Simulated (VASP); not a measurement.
# Adsorption of PH3 on the (0 1 0) face of SnS, part 3 of 5

Wanted: the adsorption energy and geometry of PH3 on the (0 1 0) face of SnS. The molecule starts over a bridge site, donor. The start is a cell from a database of measured crystal structures.

VASP 6.6.1, plane waves and PAW; the level of theory is named at each step.

So far. Step 2 (Surface relaxation): The run ended after 19 ionic steps, 2.238 eV below its first step, once the forces on the free atoms met EDIFFG = -0.03.

The database entry behind the starting cell lists a temperature of 905 K, so it need not match the best structure at ambient conditions.

### 3. Vacuum level and density of states (continued)

Level of this step: RPBE with D3(BJ); plane waves and PAW (Sn, S) (VASP).

ELF in the ca plane at fractional y = 0.125, with atoms of Sn and S within 0.2 Å of it. It is the smooth field of the valence electrons, not physical close to the nuclei.

Values, 12 rows by 16 columns, each cell a mean:
```
0.00 0.00 0.00 0.03 0.01 0.03 0.13 0.19 0.08 0.12 0.22 0.34 0.92 0.82 0.71 0.74
0.00 0.00 0.00 0.03 0.07 0.40 0.82 0.84 0.44 0.59 0.79 0.35 0.50 0.44 0.34 0.67
0.00 0.00 0.00 0.00 0.08 0.79 0.98 0.95 0.76 0.80 0.65 0.59 0.07 0.07 0.05 0.11
0.00 0.00 0.00 0.00 0.14 0.72 0.97 0.95 0.70 0.77 0.76 0.54 0.13 0.13 0.10 0.25
0.00 0.00 0.00 0.00 0.02 0.22 0.60 0.65 0.28 0.42 0.65 0.29 0.72 0.62 0.49 0.79
0.00 0.00 0.00 0.00 0.00 0.01 0.04 0.09 0.05 0.05 0.10 0.40 0.94 0.84 0.76 0.62
0.00 0.00 0.00 0.03 0.01 0.03 0.13 0.19 0.08 0.12 0.22 0.34 0.92 0.82 0.71 0.74
0.00 0.00 0.00 0.03 0.07 0.40 0.82 0.84 0.44 0.59 0.79 0.35 0.50 0.44 0.34 0.67
0.00 0.00 0.00 0.00 0.08 0.79 0.98 0.95 0.76 0.80 0.65 0.59 0.07 0.07 0.05 0.11
0.00 0.00 0.00 0.00 0.14 0.72 0.97 0.95 0.70 0.77 0.76 0.54 0.13 0.13 0.10 0.25
0.00 0.00 0.00 0.00 0.02 0.22 0.60 0.65 0.28 0.42 0.65 0.29 0.72 0.62 0.49 0.79
0.00 0.00 0.00 0.00 0.00 0.01 0.04 0.09 0.05 0.05 0.10 0.40 0.94 0.84 0.76 0.62
```
Columns run along c (16.0 Å, from fractional 0.00 to 0.58 of the cell), rows up along a (8.3 Å). Atoms in or near the plane, at fractional coordinates: Sn at (0.27, 0.75), Sn at (0.27, 0.25), Sn at (0.46, 0.00), Sn at (0.46, 0.50), S at (0.37, 0.75), S at (0.37, 0.25), S at (0.56, 0.00), S at (0.56, 0.50).

Electrostatic potential energy in the ca plane at fractional y = 0.125, with atoms of Sn and S within 0.2 Å of it. With pseudopotentials it is smooth inside the atoms' cores, unlike the true potential.

Ten even steps from '0' (-61 eV) to '9' (4 eV), each cell a mean:
```
99999999999999999997544457830017999999999999
99999999999999999998654568974368999999999999
99999876789999889999876789998899999999999999
99999654458996337999999999999999999999999999
99998544446972002899999999999999999999999999
99998544446871001899999999999999999999999999
99998644457984104899999999999999999999999999
99999765578998778999988899999999999999999999
99999988899999999998755679987689999999999999
99999999999999999997544458851038999999999999
99999999999999999996443457820006999999999999
99999999999999999997544457830017999999999999
99999999999999999998654568974368999999999999
99999876789999889999876789998899999999999999
99999654458996337999999999999999999999999999
99998544446972002899999999999999999999999999
99998544446871001899999999999999999999999999
99998644457984104899999999999999999999999999
99999765578998778999988899999999999999999999
99999988899999999998755679987689999999999999
99999999999999999997544458851038999999999999
99999999999999999996443457820006999999999999
```
Columns run along c (16.0 Å, from fractional 0.18 to 0.76 of the cell; values clipped at the 3rd and 97th percentile), rows up along a (8.3 Å). Atoms in or near the plane, at fractional coordinates: Sn at (0.27, 0.75), Sn at (0.27, 0.25), Sn at (0.46, 0.00), Sn at (0.46, 0.50), S at (0.37, 0.75), S at (0.37, 0.25), S at (0.56, 0.00), S at (0.56, 0.50).

The map of layer states is cut here 0.5 eV above the Fermi level, so it leaves out the states above that.

The vacuum level lies 4.53 eV above the highest filled level at the upper face; both faces agree, as the slab has next to no dipole.

The program found no field-free point at its default tolerance, but its printed level agrees with the flat part of the planar average.

### 4. The free molecule

This step: RPBE with D3(BJ); plane waves and PAW (P, H) (VASP 6.6.1).

System of this step: PH3. The cell holds 4 atoms: 1 P and 3 H. Its edges and angles: a = 13.000 Å, b = 14.500 Å, c = 13.000 Å, α = 90.0°, β = 90.0°, γ = 90.0°. Vacuum lies along a, b and c.

The adsorption energy needs the molecule on its own, relaxed in a large box with the same cutoff and functional.

File INCAR:

```
SYSTEM = PH3
PREC = Normal
ENCUT = 300
EDIFF = 1E-05
NELM = 120
ISMEAR = 0
SIGMA = 0.01
LREAL = Auto
ALGO = Fast
GGA = RP
IVDW = 12
NBANDS = 10
LORBIT = 11
LWAVE = .FALSE.
LCHARG = .FALSE.
IBRION = 2
NSW = 40
ISIF = 2
EDIFFG = -0.03
POTIM = 0.4
MAXMIX = 40
ISYM = 0
```

File POSCAR:

```
PH3
1.0
   13.0000000000      0.0000000000      0.0000000000
    0.0000000000     14.5000000000      0.0000000000
    0.0000000000      0.0000000000     13.0000000000
P H
1 3
Direct
    0.5223465500      0.4987545200      0.4699538500
    0.5718350900      0.4268763400      0.5300461500
    0.5670319000      0.5731236600      0.5300461500
    0.4281649100      0.4962704100      0.5300461500
```

File KPOINTS:

```
Automatic mesh
0
Gamma
1 1 1
0 0 0
```

PAW data sets: P and H (PBE family, release 64).

Run with:

```bash
$ export OMP_NUM_THREADS=5
$ mpirun -np 1 vasp_gam
```

Output:

```text
[banner, memory and clock lines left out]
running    1 mpi-ranks, on    1 nodes
 distrk:  each k-point on    1 cores,    1 groups
 distr:  one band on    1 cores,    1 groups
 Offloading initialized ...    1 GPUs detected
 POSCAR found type information on POSCAR P H
 POSCAR found :  2 types and       4 ions
|                                                                             |
|               ----> ADVICE to this user running VASP <----                  |
|                                                                             |
|     You have a (more or less) 'small supercell' and for smaller cells       |
|     it is recommended to use the reciprocal-space projection scheme!        |
|     The real-space optimization is not efficient for small cells and it     |
|     is also less accurate ...                                               |
|     Therefore, set LREAL=.FALSE. in the INCAR file.                         |
|                                                                             |

 [... a notice as in an earlier step ...]

 LDA part: xc-table for (Slater+PW92), standard interpolation
 POSCAR, INCAR and KPOINTS ok, starting setup
 FFT: planning ... GRIDC
 FFT: planning ... GRID_SOFT
 FFT: planning ... GRID
 WAVECAR not read
 entering main loop
       N       E                     dE             d eps       ncg     rms          rms(c)
DAV:   1     0.413322659023E+02    0.41332E+02   -0.12115E+03    28   0.239E+02
DAV:   2     0.304451489414E+00   -0.41028E+02   -0.40611E+02    22   0.604E+01
DAV:   3    -0.153410515483E+02   -0.15646E+02   -0.15624E+02    24   0.431E+01
DAV:   4    -0.164875212011E+02   -0.11465E+01   -0.11463E+01    28   0.151E+01
DAV:   5    -0.164901145729E+02   -0.25934E-02   -0.25933E-02    32   0.777E-01    0.850E+00
RMM:   6    -0.159526424808E+02    0.53747E+00   -0.28043E-01    20   0.235E+00    0.500E+00
RMM:   7    -0.156528436263E+02    0.29980E+00   -0.84476E-01    20   0.415E+00    0.525E-01
RMM:   8    -0.156488772076E+02    0.39664E-02   -0.62130E-02    20   0.150E+00    0.295E-01
RMM:   9    -0.156475115881E+02    0.13656E-02   -0.10102E-02    20   0.631E-01    0.134E-01
RMM:  10    -0.156512887023E+02   -0.37771E-02   -0.47443E-03    20   0.425E-01    0.116E-01
RMM:  11    -0.156503497873E+02    0.93891E-03   -0.18471E-03    20   0.257E-01    0.498E-02
RMM:  12    -0.156516967539E+02   -0.13470E-02   -0.58170E-04    21   0.141E-01    0.304E-02
RMM:  13    -0.156529344832E+02   -0.12377E-02   -0.33662E-04    20   0.714E-02    0.231E-02
RMM:  14    -0.156547620367E+02   -0.18276E-02   -0.48904E-04    20   0.775E-02    0.262E-02
RMM:  15    -0.156557780217E+02   -0.10160E-02   -0.27142E-04    20   0.553E-02    0.137E-02
RMM:  16    -0.156562633041E+02   -0.48528E-03   -0.86964E-05    19   0.333E-02    0.193E-02
RMM:  17    -0.156564439598E+02   -0.18066E-03   -0.32189E-05    18   0.201E-02    0.205E-02
RMM:  18    -0.156565020585E+02   -0.58099E-04   -0.77816E-06    17   0.922E-03    0.764E-03
RMM:  19    -0.156565304796E+02   -0.28421E-04   -0.21496E-06    15   0.542E-03    0.419E-03
RMM:  20    -0.156565427865E+02   -0.12307E-04   -0.70509E-07    13   0.443E-03    0.884E-03
RMM:  21    -0.156565466175E+02   -0.38310E-05   -0.42993E-07    14   0.407E-03
   1 F= -.15908221E+02 E0= -.15908221E+02  d E =-.159082E+02
 curvature:   0.00 expect dE= 0.000E+00 dE for cont linesearch  0.000E+00
 trial: gam= 0.00000 g(F)=  0.264E-01 g(S)=  0.000E+00 ort = 0.000E+00 (trialstep = 0.100E+01)
 search vector abs. value=  0.264E-01
 bond charge predicted
       N       E                     dE             d eps       ncg     rms          rms(c)
DAV:   1    -0.156660291953E+02   -0.94864E-02   -0.55398E-01    24   0.469E+00    0.470E-01
RMM:   2    -0.156655351825E+02    0.49401E-03   -0.15408E-02    20   0.758E-01    0.269E-01
RMM:   3    -0.156649684381E+02    0.56674E-03   -0.29950E-03    20   0.314E-01    0.546E-01
RMM:   4    -0.156659609294E+02   -0.99249E-03   -0.22625E-03    20   0.241E-01    0.137E-01
RMM:   5    -0.156659652565E+02   -0.43270E-05   -0.28407E-04    20   0.120E-01    0.206E-02
RMM:   6    -0.156659892365E+02   -0.23980E-04   -0.52569E-05    20   0.569E-02    0.130E-02
RMM:   7    -0.156660246159E+02   -0.35379E-04   -0.13048E-05    17   0.248E-02    0.150E-02
RMM:   8    -0.156660331814E+02   -0.85655E-05   -0.41324E-06    16   0.119E-02
   2 F= -.15918674E+02 E0= -.15918674E+02  d E =-.104534E-01
[...]
3 F= -.15919220E+02 E0= -.15919220E+02  d E =-.109995E-01
[...]
4 F= -.15921776E+02 E0= -.15921776E+02  d E =-.255549E-02
 trial-energy change:   -0.002555  1 .order   -0.002533   -0.002955   -0.002111
 step:   3.3753(harm=  3.3753)  dis= 0.01807  next Energy=   -15.924395 (dE=-0.517E-02)
 bond charge predicted
       N       E                     dE             d eps       ncg     rms          rms(c)
DAV:   1    -0.156714644730E+02   -0.23674E-02   -0.20994E-01    20   0.342E+00    0.155E-01
RMM:   2    -0.156709051331E+02    0.55934E-03   -0.62041E-03    20   0.465E-01    0.823E-02
RMM:   3    -0.156711779410E+02   -0.27281E-03   -0.15359E-03    21   0.239E-01    0.620E-02
RMM:   4    -0.156712193707E+02   -0.41430E-04   -0.13151E-04    20   0.904E-02    0.284E-02
RMM:   5    -0.156712358267E+02   -0.16456E-04   -0.42143E-05    20   0.503E-02    0.228E-02
RMM:   6    -0.156712468459E+02   -0.11019E-04   -0.13895E-05    17   0.278E-02    0.221E-02
RMM:   7    -0.156712644554E+02   -0.17609E-04   -0.39212E-06    16   0.122E-02    0.462E-03
RMM:   8    -0.156712703306E+02   -0.58752E-05   -0.10322E-06    16   0.718E-03
   5 F= -.15924428E+02 E0= -.15924428E+02  d E =-.520747E-02
 curvature:  -1.88 expect dE=-0.147E-04 dE for cont linesearch -0.518E-06
 trial: gam= 0.02150 g(F)=  0.781E-05 g(S)=  0.000E+00 ort =-0.307E-04 (trialstep = 0.145E+01)
 search vector abs. value=  0.807E-05
 reached required accuracy - stopping structural energy minimisation
```

It took 14 s on 1 × NVIDIA H100 80GB HBM3, 81559 MiB with 1 MPI rank of AMD EPYC 7R13 (Zen 3), card shared with another run, shared host; peak memory 1.9 GiB.

From OUTCAR (step 4):

```text
 Found      1 irreducible k-points:

   k-points           NKPTS =      1   k-points in BZ     NKDIM =      1   number of bands    NBANDS=     10

   dimension x,y,z NGX =    56 NGY =   64 NGZ =   56
   dimension x,y,z NGXF=   112 NGYF=  128 NGZF=  112

   ENCUT  =  300.0 eV  22.05 Ry    4.70 a.u.  18.36 20.48 18.36*2*pi/ulx,y,z

   NELECT =       8.0000    total number of electrons

 Edisp (eV)   -0.25267

 E-fermi :  -6.6042

 k-point     1 :       0.0000    0.0000    0.0000
  band No.  band energies     occupation
      1     -15.8213      2.00000
      2      -9.2136      2.00000
      3      -9.2135      2.00000
      4      -6.6872      2.00000
      5      -0.7002      0.00000
      6      -0.3206      0.00000
      7      -0.3176      0.00000
      8       0.3011      0.00000
      9       0.4287      0.00000
    ...

 Edisp (eV)   -0.25316

  Total      -0.51356    -0.52208    -0.54492     0.00100    -0.00026    -0.01255
  in kB      -0.33577    -0.34135    -0.35628     0.00065    -0.00017    -0.00821
  external pressure =       -0.34 kB  Pullay stress =        0.00 kB

  energy-cutoff  :      300.00
  volume of cell :     2450.50
      direct lattice vectors                 reciprocal lattice vectors
    13.000000000  0.000000000  0.000000000     0.076923077  0.000000000  0.000000000
     0.000000000 14.500000000  0.000000000     0.000000000  0.068965517  0.000000000
     0.000000000  0.000000000 13.000000000     0.000000000  0.000000000  0.076923077

 POSITION                                       TOTAL-FORCE (eV/Angst)
 -----------------------------------------------------------------------------------
      6.79059      7.23201      6.10220         0.008553      0.002204      0.007494
      7.41777      6.21540      6.89307        -0.002447      0.002178     -0.003015
      7.35693      8.28367      6.89325        -0.003342     -0.004032     -0.003501
      5.59663      7.19679      6.89268        -0.002764     -0.000349     -0.000977
 -----------------------------------------------------------------------------------
    total drift:                                0.008289      0.002943     -0.001510

  FREE ENERGIE OF THE ION-ELECTRON SYSTEM (eV)
  ---------------------------------------------------
  free  energy   TOTEN  =       -15.9244278481 eV

  energy  without entropy=      -15.9244278481  energy(sigma->0) =      -15.92442785

 total charge
# of ion       s       p       d       tot
------------------------------------------
    1        1.052   1.520   0.000   2.572
    2        0.575   0.020   0.000   0.595
    3        0.575   0.020   0.000   0.595
    4        0.575   0.020   0.000   0.595
--------------------------------------------------
tot          2.778   1.580   0.000   4.357

[... 1 part as in an earlier step ...]

[... 3 further parts left out ...]
```

Relaxation path:

```tsv
step	energy less that of the first step (eV)	largest force (eV/Å)
1	0.0000	0.4174
2	-0.0105	0.3461
3	-0.0110	0.1995
4	-0.0136	0.1431
5	-0.0162	0.0116
```

The atoms that moved most (Å):

```tsv
atom	dx	dy	dz	length
H4	0.030	0.001	0.002	0.031
H3	-0.014	-0.027	0.003	0.030
H2	-0.016	0.026	0.002	0.030
P1	0.000	0.000	-0.007	0.007
```

Final coordinates:

```xyz
4
Lattice="13.0000 0.0000 0.0000 0.0000 14.5000 0.0000 0.0000 0.0000 13.0000" Properties=species:S:1:pos:R:3
P     6.7906    7.2320    6.1022
H     7.4178    6.2154    6.8931
H     7.3569    8.2837    6.8932
H     5.5966    7.1968    6.8927
```

This step gave:

```yaml
electronic_cycles: 45
electrons: 8
free_energy_toten: -15.92 eV
gap_between_the_highest_filled_and_lowest_empty_level: 5.987 eV
```

The run ended after 5 ionic steps, 0.016 eV below its first step, once the forces on the free atoms met EDIFFG = -0.03.

Energy at zero smearing: -15.92443 eV.

(Continued in part 4 of 5.)

[Lines on the potential files, build, host, timing and source positions are cut from VASP's logs without a mark.]

[Logs are printed without paths, hosts, clocks, repeated set-up lines and the standing remarks that a program may print on its own settings, such as how far it seeks lower states.]

[Hosts, paths, dates, database ids (printed as entryN), source tags and the programs' standing remarks are cut or masked in the printed files.]

[Runs that stopped without an error message from VASP are left out.]

[In band tables of VASP the shares of atoms and orbitals are scaled to a sum of 1 inside the atoms' spheres.]
